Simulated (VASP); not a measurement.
# La3AlN: equation of state with PBEsol

La3AlN:

```
La Al N
1.0
     5.09752    0.00000    0.00000
     0.00000    5.09752    0.00000
     0.00000    0.00000    5.09752
La Al N
3 1 1
Direct
  0.50000 0.00000 0.50000
  0.00000 0.50000 0.50000
  0.50000 0.50000 0.00000
  0.00000 0.00000 0.00000
  0.50000 0.50000 0.50000
```

The cell comes from a database or a generator and needn't be the stable form of this composition.

```
Program                : VASP 6.6.1
Task                   : equation of state
Functional             : PBEsol
Potentials or basis    : VASP PAW PBE potentials, release 64 (La, Al, N)
Cutoff                 : 520 eV
k mesh                 : 5 × 5 × 5
Occupations            : fermi-dirac, width 0.05 eV
Spin                   : no spin polarisation
Ladder                 : free
Further INCAR settings : ALGO = Normal; EDIFF = 1e-07; NBANDS = 28
```

```yaml
Equilibrium_volume: 25.45 Å³/atom
Bulk_modulus: 71 GPa
Pressure_derivative_of_the_bulk_modulus: 3.7
```

Energy against volume, from the lowest point:
```tsv
volume (Å³/atom)	energy (meV/atom)
24.902	2.71
25.432	0.00
25.962	2.18
26.491	8.79
27.021	19.41
27.551	33.71
28.081	51.32
```


Caveat: the PAW data sets were made with another functional, which shifts forces and pressure a little. The run has no spin-orbit coupling, so splittings on La are missing.

The PBEsol equation of state behind this (5 atoms in its input) took 8 min (wall time) on 2 MPI ranks of Intel Xeon Platinum 8375C (Ice Lake). The command was `mpirun -np 2 vasp_std > vasp.out`. The host was shared, so the time is rough.
